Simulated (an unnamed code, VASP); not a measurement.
# BaS in two plane-wave programs, part 2 of 2

Aim: how closely do two programs agree when they are given the same cell, functional and k mesh?

VASP 6.6.1 and the unnamed code.

So far: Set-up; the unnamed code: relaxation of cell and atoms, PBEsol, spin-orbit coupling.

### 3. VASP: relaxation of cell and atoms, PBEsol, spin-orbit coupling

Level of this step: PBEsol, spin-orbit coupling; plane waves and PAW (Ba_sv, S) (VASP).

The same cell, functional, mesh and smearing now go to VASP, with its own data sets and cutoff.

Lines of VASP's logs that name or quote its potential files are left out.

The input, INCAR:

```
SYSTEM = BaS
PREC = Accurate
ENCUT = 450
EDIFF = 1E-06
NELM = 100
ISMEAR = 0
SIGMA = 0.03
LREAL = .FALSE.
ALGO = Normal
GGA = PS
LNONCOLLINEAR = .TRUE.
MAGMOM = 0 0 0 0 0 0
NBANDS = 28
GGA_COMPAT = .FALSE.
LASPH = .TRUE.
LSORBIT = .TRUE.
LORBIT = 11
LWAVE = .FALSE.
LCHARG = .FALSE.
KPAR = 2
IBRION = 2
NSW = 50
ISIF = 3
EDIFFG = -0.01
```

The input, POSCAR:

```
BaS
1.0
    0.0000000000      3.1937500000      3.1937500000
    3.1937500000      0.0000000000      3.1937500000
    3.1937500000      3.1937500000      0.0000000000
Ba S
1 1
Direct
    0.0000000000      0.0000000000      0.0000000000
    0.5000000000      0.5000000000      0.5000000000
```

The input, KPOINTS:

```
Automatic mesh
0
Gamma
6 6 6
0 0 0
```

Potentials, in the order of the species: Ba_sv and S (PBE family, release 64).

Command:

```sh
$ mpirun -np 2 vasp_ncl
```

Numbers of over 12 decimals in the logs are rounded to 6 here.

Output:

```text
[banner, memory and clock lines left out]
running    2 mpi-ranks, on    1 nodes
 distrk:  each k-point on    1 cores,    2 groups
 distr:  one band on    1 cores,    1 groups

 POSCAR found type information on POSCAR BaS
 POSCAR found :  2 types and       2 ions
|                                                                             |
|               ----> ADVICE to this user running VASP <----                  |
|                                                                             |
|     You enforced a specific xc type in the INCAR file but a different       |
|     [... a line on the potential file left out ...]
|     I HOPE YOU KNOW WHAT YOU ARE DOING!                                     |
|                                                                             |

 LDA part: xc-table for (Slater+PW92), standard interpolation
 POSCAR, INCAR and KPOINTS ok, starting setup
 FFT: planning ... GRIDC
 FFT: planning ... GRID_SOFT
 FFT: planning ... GRID
 WAVECAR not read
 entering main loop
       N       E                     dE             d eps       ncg     rms          rms(c)
DAV:   1     0.874292334730E+02    0.87429E+02   -0.61786E+03   896   0.883E+02
DAV:   2    -0.540548595758E+01   -0.92835E+02   -0.85784E+02  1240   0.184E+02
DAV:   3    -0.112132631426E+02   -0.58078E+01   -0.57531E+01  1240   0.467E+01
DAV:   4    -0.113467907387E+02   -0.13353E+00   -0.13335E+00  1284   0.668E+00
DAV:   5    -0.113481282547E+02   -0.13375E-02   -0.13370E-02  1144   0.626E-01    0.459E+00
DAV:   6    -0.109134593806E+02    0.43467E+00   -0.65327E-01  1124   0.527E+00    0.334E+00
DAV:   7    -0.109092159137E+02    0.42435E-02   -0.21083E-01  1128   0.251E+00    0.155E+00
DAV:   8    -0.109136485951E+02   -0.44327E-02   -0.24243E-02  1012   0.969E-01    0.392E-01
DAV:   9    -0.109136516062E+02   -0.30111E-05   -0.36591E-03  1124   0.466E-01    0.188E-01
DAV:  10    -0.109139155163E+02   -0.26391E-03   -0.10073E-03  1140   0.163E-01    0.889E-02
DAV:  11    -0.109140634169E+02   -0.14790E-03   -0.98921E-05   996   0.674E-02    0.317E-02
DAV:  12    -0.109140969495E+02   -0.33533E-04   -0.37940E-05  1000   0.420E-02    0.354E-03
DAV:  13    -0.109140976225E+02   -0.67299E-06   -0.13503E-06  1020   0.783E-03
   1 F= -.10914098E+02 E0= -.10914098E+02  d E =-.109141E+02  mag=    -0.0000    -0.0000     0.0000
 curvature:   0.00 expect dE= 0.000E+00 dE for cont linesearch  0.000E+00
 trial: gam= 0.00000 g(F)=  0.165E-60 g(S)=  0.362E-02 ort = 0.000E+00 (trialstep = 0.100E+01)
 search vector abs. value=  0.362E-02
 bond charge predicted
       N       E                     dE             d eps       ncg     rms          rms(c)
DAV:   1    -0.109350846011E+02   -0.20988E-01   -0.51103E-01   984   0.509E+00    0.841E-01
DAV:   2    -0.109195631192E+02    0.15521E-01   -0.32210E-02   980   0.118E+00    0.345E-01
DAV:   3    -0.109152193433E+02    0.43438E-02   -0.11272E-02  1068   0.717E-01    0.166E-01
DAV:   4    -0.109152380841E+02   -0.18741E-04   -0.10282E-03  1312   0.172E-01    0.123E-01
DAV:   5    -0.109153184436E+02   -0.80360E-04   -0.11054E-04  1368   0.625E-02    0.465E-02
DAV:   6    -0.109153367370E+02   -0.18293E-04   -0.14193E-05  1364   0.199E-02    0.125E-02
DAV:   7    -0.109153390377E+02   -0.23008E-05   -0.13809E-06  1072   0.667E-03    0.236E-03
DAV:   8    -0.109153390946E+02   -0.56916E-07   -0.11913E-07   528   0.233E-03
   2 F= -.10915339E+02 E0= -.10915339E+02  d E =-.124147E-02  mag=     0.0000     0.0000     0.0000
 trial-energy change:   -0.001241  1 .order   -0.001217   -0.003618    0.001185
 step:   0.7590(harm=  0.7533)  dis= 0.00000  next Energy=   -10.915481 (dE=-0.138E-02)
 bond charge predicted
       N       E                     dE             d eps       ncg     rms          rms(c)
DAV:   1    -0.109166242558E+02   -0.12852E-02   -0.29484E-02   956   0.122E+00    0.199E-01
DAV:   2    -0.109157368003E+02    0.88746E-03   -0.19066E-03   976   0.285E-01    0.832E-02
DAV:   3    -0.109154834127E+02    0.25339E-03   -0.63928E-04  1060   0.172E-01    0.373E-02
DAV:   4    -0.109154815712E+02    0.18416E-05   -0.63048E-05  1336   0.428E-02    0.280E-02
DAV:   5    -0.109154831162E+02   -0.15450E-05   -0.51349E-06  1312   0.138E-02    0.107E-02
DAV:   6    -0.109154825296E+02    0.58654E-06   -0.88834E-07   852   0.508E-03
   3 F= -.10915483E+02 E0= -.10915483E+02  d E =-.138491E-02  mag=    -0.0000    -0.0000    -0.0000
 curvature:  -0.38 expect dE=-0.107E-06 dE for cont linesearch -0.107E-06
 trial: gam= 0.00000 g(F)=  0.465E-63 g(S)=  0.284E-06 ort =-0.321E-04 (trialstep = 0.952E+00)
 search vector abs. value=  0.284E-06
 reached required accuracy - stopping structural energy minimisation
```

Parts of OUTCAR (step 3):

```text
ion  position               nearest neighbor table
   1  0.000  0.000  0.000-   2 3.19   2 3.19   2 3.19   2 3.19   2 3.19   2 3.19
   2  0.500  0.500  0.500-   1 3.19   1 3.19   1 3.19   1 3.19   1 3.19   1 3.19

  LATTYP: Found a face centered cubic cell.
 ALAT       =     6.3875000000

 Subroutine GETGRP returns: Found 48 space group operations
 (whereof 48 operations were pure point group operations)

The static configuration has the point symmetry O_h .

 Found     16 irreducible k-points:

   k-points           NKPTS =     16   k-points in BZ     NKDIM =     16   number of bands    NBANDS=     28

   dimension x,y,z NGX =    32 NGY =   32 NGZ =   32
   dimension x,y,z NGXF=    64 NGYF=   64 NGZF=   64

   ENCUT  =  450.0 eV  33.07 Ry    5.75 a.u.   7.81  7.81  7.81*2*pi/ulx,y,z

   NELECT =      16.0000    total number of electrons

 k-points in reciprocal lattice and weights: Automatic mesh
   0.00000000  0.00000000  0.00000000       0.005
   0.16666667  0.00000000  0.00000000       0.037
   0.33333333  0.00000000  0.00000000       0.037
   0.50000000  0.00000000  0.00000000       0.019
   0.16666667  0.16666667  0.00000000       0.028
   0.33333333  0.16666667  0.00000000       0.111
   0.50000000  0.16666667  0.00000000       0.111
  -0.33333333  0.16666667  0.00000000       0.111
  -0.16666667  0.16666667  0.00000000       0.056
[...]
-0.33333333  0.33333333  0.16666667       0.111
  -0.33333333  0.50000000  0.16666667       0.056

 average (electrostatic) potential at core
       1 -36.5226       2 -87.7648

 E-fermi :   1.6239

 k-point     1 :       0.0000    0.0000    0.0000
  band No.  band energies     occupation
    ...
     12       1.3095      1.00000
     13       1.4566      1.00000
     14       1.4566      1.00000
     15       1.4566      1.00000
     16       1.4566      1.00000
     17       4.8727      0.00000
     18       4.8727      0.00000
     19       5.1642      0.00000
     20       5.1642      0.00000
     21       5.1642      0.00000
    ...

 k-point     2 :       0.1667    0.0000    0.0000
  band No.  band energies     occupation
    ...
     12       0.7100      1.00000
     13       1.0176      1.00000
     14       1.0176      1.00000
     15       1.0830      1.00000
     16       1.0830      1.00000
     17       5.2106      0.00000
     18       5.2106      0.00000
     19       5.5892      0.00000
     20       5.5892      0.00000
     21       5.6245      0.00000
    ...

 k-point     3 :       0.3333    0.0000    0.0000
  band No.  band energies     occupation
    ...
     12      -0.2347      1.00000
     13       0.4773      1.00000
     14       0.4773      1.00000
     15       0.5196      1.00000
     16       0.5196      1.00000
     17       5.7694      0.00000
     18       5.7694      0.00000
     19       6.7075      0.00000
     20       6.7075      0.00000
     21       6.7404      0.00000
    ...

  Total        0.0019821      0.0019821      0.0019821      0.0000000      0.0000000     -0.0000000
  in kB        0.0493445      0.0493445      0.0493445      0.0000000      0.0000000     -0.0000000
  external PRESSURE =       0.0493445 kB  Pullay stress =       0.0000000 kB

  energy-cutoff  :      450.00
  volume of cell :       64.36
      direct lattice vectors                 reciprocal lattice vectors
     0.000000000  3.180675874  3.180675874    -0.157199293  0.157199293  0.157199293
     3.180675874 -0.000000000  3.180675874     0.157199293 -0.157199293  0.157199293
     3.180675874  3.180675874  0.000000000     0.157199293  0.157199293 -0.157199293

 POSITION                                       TOTAL-FORCE (eV/Angst)
 -----------------------------------------------------------------------------------
      0.00000     -0.00000      0.00000         0.000000      0.000000      0.000000
      3.18068      3.18068      3.18068         0.000000     -0.000000     -0.000000
 -----------------------------------------------------------------------------------
    total drift:                               -0.000000     -0.000000     -0.000000

  FREE ENERGIE OF THE ION-ELECTRON SYSTEM (eV)
  ---------------------------------------------------
  free  energy   TOTEN  =       -10.9154825296 eV

  energy  without entropy=      -10.9154825296  energy(sigma->0) =      -10.91548253

 reached required accuracy - stopping structural energy minimisation

 Spin-Orbit-Coupling matrix elements
 Ion:    1  E_soc:     -0.3915075
 Ion:    2  E_soc:     -0.0024304

 total charge
# of ion       s       p       d       tot
------------------------------------------
    1        2.008   5.604   0.289   7.900
    2        1.317   2.405   0.000   3.722
--------------------------------------------------
tot          3.325   8.009   0.289  11.622

 magnetization (x)
# of ion       s       p       d       tot
------------------------------------------
    1        0.000  -0.000   0.000   0.000
    2       -0.000   0.000   0.000  -0.000
--------------------------------------------------
tot          0.000  -0.000   0.000   0.000

 magnetization (y)
# of ion       s       p       d       tot
------------------------------------------
    1       -0.000   0.000   0.000   0.000
    2       -0.000  -0.000   0.000  -0.000
--------------------------------------------------
tot         -0.000  -0.000   0.000  -0.000

 magnetization (z)
# of ion       s       p       d       tot
------------------------------------------
    1       -0.000  -0.000   0.000   0.000
    2       -0.000  -0.000   0.000  -0.000
--------------------------------------------------
tot         -0.000  -0.000   0.000   0.000

[... 3 further parts left out ...]
```

CONTCAR:

```
BaS
   1.00000000000000
     0.0000000000000000    3.1806758744258210    3.1806758744258210
     3.1806758744258210   -0.0000000000000000    3.1806758744258210
     3.1806758744258210    3.1806758744258210    0.0000000000000000
  Ba              S
     1     1
Direct
     0.0000000000000000    0.0000000000000000    0.0000000000000000
     0.5000000000000000    0.5000000000000000    0.5000000000000000
```

Harder data sets than Ba_sv exist (the GW ones), and pressures, volumes and forces can shift noticeably with them.

### 4. Differences

Known differences besides the PAW data sets themselves: spin-orbit coupling enters by fully relativistic files in the unnamed code and inside the spheres in VASP; both relaxations stop at a tolerance, which leaves soft axes loose, and VASP keeps its plane-wave basis; the cutoff is 420 eV in the unnamed code and 450 eV in VASP; the unnamed code makes its cores anew for this functional, VASP keeps those of its PBE data sets; the unnamed code adds a Pulay correction to the stress that steers its cell, VASP none. Total energies have different zeros and are not compared.

The two programs side by side:

| quantity | unnamed code | VASP | difference |
| --- | --- | --- | --- |
| volume (Å³) | 63.48 | 64.36 | -1.37 % |
| edge a after relaxation, in the typed setting (Å) | 4.478 | 4.498 | -0.46 % |

The walks stopped with -0.02 GPa left in the unnamed code and 0.00 GPa in VASP; each walk ends within a tolerance, so the volume difference is uncertain by about these residues over the bulk modulus, most in soft cells.

A further unnamed-code single point at VASP's end cell gives -0.64 GPa where VASP has 0.00 GPa.

### 5. Outcome

| Property | Result |
| --- | --- |
| difference in volume (relaxation of cell and atoms, PBEsol, spin-orbit coupling) | -1.4 % |

**Reading.** The difference in volume is -1.4 % (relaxation of cell and atoms, PBEsol, spin-orbit coupling), beyond the 1.2 % picked in this series as the mark of a large difference, as far as the stopping tolerances let one tell. A pressure difference of -0.64 GPa at VASP's end cell goes with -1.4 % of volume. Differences of this kind measure data sets and numerical settings, not the functional's error against experiment.

[Lines on the potential files, build, host, timing and source positions are cut from VASP's logs without a mark.]

[Logs are printed without paths, hosts, clocks, repeated set-up lines and the standing remarks that a program may print on its own settings, such as how far it seeks lower states.]

[Hosts, paths, dates, database ids (printed as entryN), source tags and the programs' standing remarks are cut or masked in the printed files.]
